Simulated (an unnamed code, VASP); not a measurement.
# CdTe in two plane-wave programs, part 2 of 2

Wanted: the spread between two codes on one cell, functional and k mesh. The structure shown is the end of the unnamed-code relaxation below.

VASP 6.6.1 and the unnamed code.

So far: The starting structure; the unnamed code: relaxation, HSE06.

## Step 3: VASP: single point, HSE06

Level of this step: HSE06; plane waves and PAW (Cd, Te) (VASP).

The same cell, functional, mesh and smearing now go to VASP, with its own data sets.

Lines of VASP's logs that name or quote its potential files are left out.

The run reads the wave functions of an earlier VASP run, which isn't shown here.

Input file INCAR:

```
SYSTEM = CdTe
PREC = Accurate
ENCUT = 400
EDIFF = 1E-06
NELM = 100
ISMEAR = 0
SIGMA = 0.02
LREAL = .FALSE.
ALGO = Normal
LHFCALC = .TRUE.
AEXX = 0.25
GGA = PE
HFSCREEN = 0.208
LASPH = .TRUE.
NBANDS = 15
PRECFOCK = Fast
LORBIT = 11
LWAVE = .FALSE.
LCHARG = .FALSE.
KPAR = 8
ISIF = 2
```

Input file POSCAR:

```
CdTe
1.0
    0.0000000000      3.2868176293      3.2868176293
    3.2868176293      0.0000000000      3.2868176293
    3.2868176293      3.2868176293      0.0000000000
Cd Te
1 1
Direct
    0.0000000000      0.0000000000      0.0000000000
    0.2500000000      0.2500000000      0.2500000000
```

Input file KPOINTS:

```
Automatic mesh
0
Gamma
4 4 4
0 0 0
```

Potentials, in the order of the species: Cd and Te (PBE family, release 64).

Launch:

```
> mpirun -np 8 vasp_std
```

Numbers of over 12 decimals in the logs are rounded to 6 here.

What it wrote:

```text
[banner, memory and clock lines left out]
running    8 mpi-ranks, on    1 nodes
 distrk:  each k-point on    1 cores,    8 groups
 distr:  one band on    1 cores,    1 groups

 POSCAR found type information on POSCAR CdTe
 POSCAR found :  2 types and       2 ions
|                                                                             |
|           W    W    AA    RRRRR   N    N  II  N    N   GGGG   !!!           |
|           W    W   A  A   R    R  NN   N  II  NN   N  G    G  !!!           |
|           W    W  A    A  R    R  N N  N  II  N N  N  G       !!!           |
|           W WW W  AAAAAA  RRRRR   N  N N  II  N  N N  G  GGG   !            |
|           WW  WW  A    A  R   R   N   NN  II  N   NN  G    G                |
|           W    W  A    A  R    R  N    N  II  N    N   GGGG   !!!           |
|                                                                             |
|     For optimal performance we recommend to set                             |
|       NCORE = 2 up to number-of-cores-per-socket                            |
|     NCORE specifies how many cores store one orbital (NPAR=cpu/NCORE).      |
|     This setting can greatly improve the performance of VASP for DFT.       |
|     The default, NCORE=1 might be grossly inefficient on modern             |
|     multi-core architectures or massively parallel machines. Do your        |
|     Unfortunately you need to use the default for GW and RPA                |
|     calculations (for HF NCORE is supported but not extensively tested      |
|     yet).                                                                   |
|                                                                             |

 LDA part: xc-table for (Slater+PW92), standard interpolation
 found WAVECAR, reading the header
 POSCAR, INCAR and KPOINTS ok, starting setup
 FFT: planning ... GRIDC
 FFT: planning ... GRID_SOFT
 FFT: planning ... GRID
 reading WAVECAR
 the WAVECAR file was read successfully
 initial charge from wavefunction
 entering main loop
       N       E                     dE             d eps       ncg     rms          rms(c)
DAV:   1    -0.598498669435E+01   -0.59850E+01   -0.11392E+00   240   0.806E+00    0.928E+00
DAV:   2    -0.599191885165E+01   -0.69322E-02   -0.50585E-02   275   0.253E+00    0.608E+00
DAV:   3    -0.599091440976E+01    0.10044E-02   -0.35589E-03   339   0.679E-01    0.373E+00
DAV:   4    -0.599061285409E+01    0.30156E-03   -0.33463E-04   275   0.178E-01    0.223E+00
DAV:   5    -0.599053726610E+01    0.75588E-04   -0.80362E-05   261   0.709E-02    0.133E+00
DAV:   6    -0.599052042588E+01    0.16840E-04   -0.18119E-05   268   0.345E-02    0.802E-01
DAV:   7    -0.599051698919E+01    0.34367E-05   -0.26365E-06   228   0.150E-02    0.481E-01
DAV:   8    -0.599051681896E+01    0.17023E-06   -0.91446E-07   190   0.871E-03
   1 F= -.59905168E+01 E0= -.59905168E+01  d E =-.115200E-18
```

OUTCAR, selected parts (step 3):

```text
ion  position               nearest neighbor table
   1  0.000  0.000  0.000-   2 2.85   2 2.85   2 2.85   2 2.85
   2  0.250  0.250  0.250-   1 2.85   1 2.85   1 2.85   1 2.85

  LATTYP: Found a face centered cubic cell.
 ALAT       =     6.5736352586

 Subroutine GETGRP returns: Found 24 space group operations
 (whereof 24 operations were pure point group operations)

The static configuration has the point symmetry T_d .

 Found      8 irreducible k-points:

   k-points           NKPTS =      8   k-points in BZ     NKDIM =     64   number of bands    NBANDS=     15

   dimension x,y,z NGX =    30 NGY =   30 NGZ =   30
   dimension x,y,z NGXF=    60 NGYF=   60 NGZF=   60

   ENCUT  =  400.0 eV  29.40 Ry    5.42 a.u.   7.58  7.58  7.58*2*pi/ulx,y,z

   NELECT =      18.0000    total number of electrons

 k-points in reciprocal lattice and weights: Automatic mesh
   0.00000000  0.00000000  0.00000000       0.016
   0.25000000  0.00000000  0.00000000       0.125
   0.50000000  0.00000000  0.00000000       0.062
   0.25000000  0.25000000  0.00000000       0.094
   0.50000000  0.25000000  0.00000000       0.375
  -0.25000000  0.25000000  0.00000000       0.188
   0.50000000  0.50000000  0.00000000       0.047
  -0.25000000  0.50000000  0.25000000       0.094

  exchange ACFDT corr.  =         0.00000000  see jH, gK, PRB 81, 115126

 average (electrostatic) potential at core
       1 -32.9435       2 -87.7557

 E-fermi :   1.5964

 k-point     1 :       0.0000    0.0000    0.0000
  band No.  band energies     occupation
    ...
      5      -7.7648      2.00000
      6      -7.7648      2.00000
      7       1.4763      2.00000
      8       1.4763      2.00000
      9       1.4763      2.00000
     10       2.8978      0.00000
     11       6.9660      0.00000
     12       6.9660      0.00000
     13       6.9660      0.00000
     14       9.9005      0.00000
    ...

 k-point     2 :       0.2500    0.0000    0.0000
  band No.  band energies     occupation
    ...
      5      -7.7658      2.00000
      6      -7.7658      2.00000
      7      -1.2596      2.00000
      8       1.0586      2.00000
      9       1.0586      2.00000
     10       4.1897      0.00000
     11       7.5191      0.00000
     12       7.5191      0.00000
     13       7.6379      0.00000
     14      10.7005      0.00000
    ...

 k-point     3 :       0.5000    0.0000    0.0000
  band No.  band energies     occupation
    ...
      5      -7.7588      2.00000
      6      -7.3514      2.00000
      7      -3.0051      2.00000
      8       0.7123      2.00000
      9       0.7123      2.00000
     10       4.0439      0.00000
     11       7.5369      0.00000
     12       7.5369      0.00000
     13       9.4091      0.00000
     14      11.0491      0.00000
    ...

  Total       -0.1618153     -0.1618153     -0.1618153      0.0000000      0.0000000      0.0000000
  in kB       -3.6506773     -3.6506773     -3.6506773      0.0000000      0.0000000      0.0000000
  external PRESSURE =      -3.6506773 kB  Pullay stress =       0.0000000 kB

  energy-cutoff  :      400.00
  volume of cell :       71.02
      direct lattice vectors                 reciprocal lattice vectors
     0.000000000  3.286817629  3.286817629    -0.152122830  0.152122830  0.152122830
     3.286817629  0.000000000  3.286817629     0.152122830 -0.152122830  0.152122830
     3.286817629  3.286817629  0.000000000     0.152122830  0.152122830 -0.152122830

 POSITION                                       TOTAL-FORCE (eV/Angst)
 -----------------------------------------------------------------------------------
      0.00000      0.00000      0.00000        -0.000000      0.000000      0.000000
      1.64341      1.64341      1.64341         0.000000     -0.000000     -0.000000
 -----------------------------------------------------------------------------------
    total drift:                                0.000009      0.000004      0.000004

  FREE ENERGIE OF THE ION-ELECTRON SYSTEM (eV)
  ---------------------------------------------------
  free  energy   TOTEN  =        -5.9905168190 eV

  energy  without entropy=       -5.9905168190  energy(sigma->0) =       -5.99051682

 total charge
# of ion       s       p       d       tot
------------------------------------------
    1        0.429   0.291   9.573  10.293
    2        1.306   2.219   0.017   3.542
--------------------------------------------------
tot          1.735   2.510   9.590  13.835

[... 3 further parts left out ...]
```

The run ends at a pressure of -0.37 GPa.

## Step 4: Comparison

Known differences besides the potentials themselves: exact exchange at q = 0 is treated differently, which shows on coarse meshes; VASP keeps PBE cores, the unnamed code makes them for the functional; the data sets hold 36 valence electrons in the unnamed code (on its default PAW (the set named soft_2) files) and 18 in VASP; the cutoff is 420 eV in the unnamed code and 400 eV in VASP; the unnamed code's pressure holds a Pulay correction, VASP's none; VASP takes a coarser grid for exact exchange (PRECFOCK = Fast). Total energies have different zeros and are not compared.

Both answers:

```
              quantity  unnamed  VASP  difference
        pressure (GPa)   -0.01  -0.37       +0.36
gap on the k mesh (eV)   1.505  1.421      +0.084
```

A gap on the mesh is an upper bound, since the band edges may lie between its points.

## Step 5: Outcome

```json
{"difference in gap on the k mesh (single point, HSE06)": "0.084 eV"}
```

The difference in gap on the k mesh is 0.084 eV (single point, HSE06), at about the 0.08 eV picked in this series as the mark of a large difference. The data sets hold unlike numbers of valence electrons (36 in the unnamed code and 18 in VASP), so part of the differences may come from the potentials. What causes the difference of the single point, HSE06 pair stays open here. 1 further pair of this series is not shown here. How closely two codes agree says nothing of how well the functional describes the real material.

[Lines on the potential files, build, host, timing and source positions are cut from VASP's logs without a mark.]

[Logs are printed without paths, hosts, clocks, repeated set-up lines and the standing remarks that a program may print on its own settings, such as how far it seeks lower states.]

[Hosts, paths, dates, database ids (printed as entryN), source tags and the programs' standing remarks are cut or masked in the printed files.]

[VASP runs that did not converge can be left out without a line of their own.]
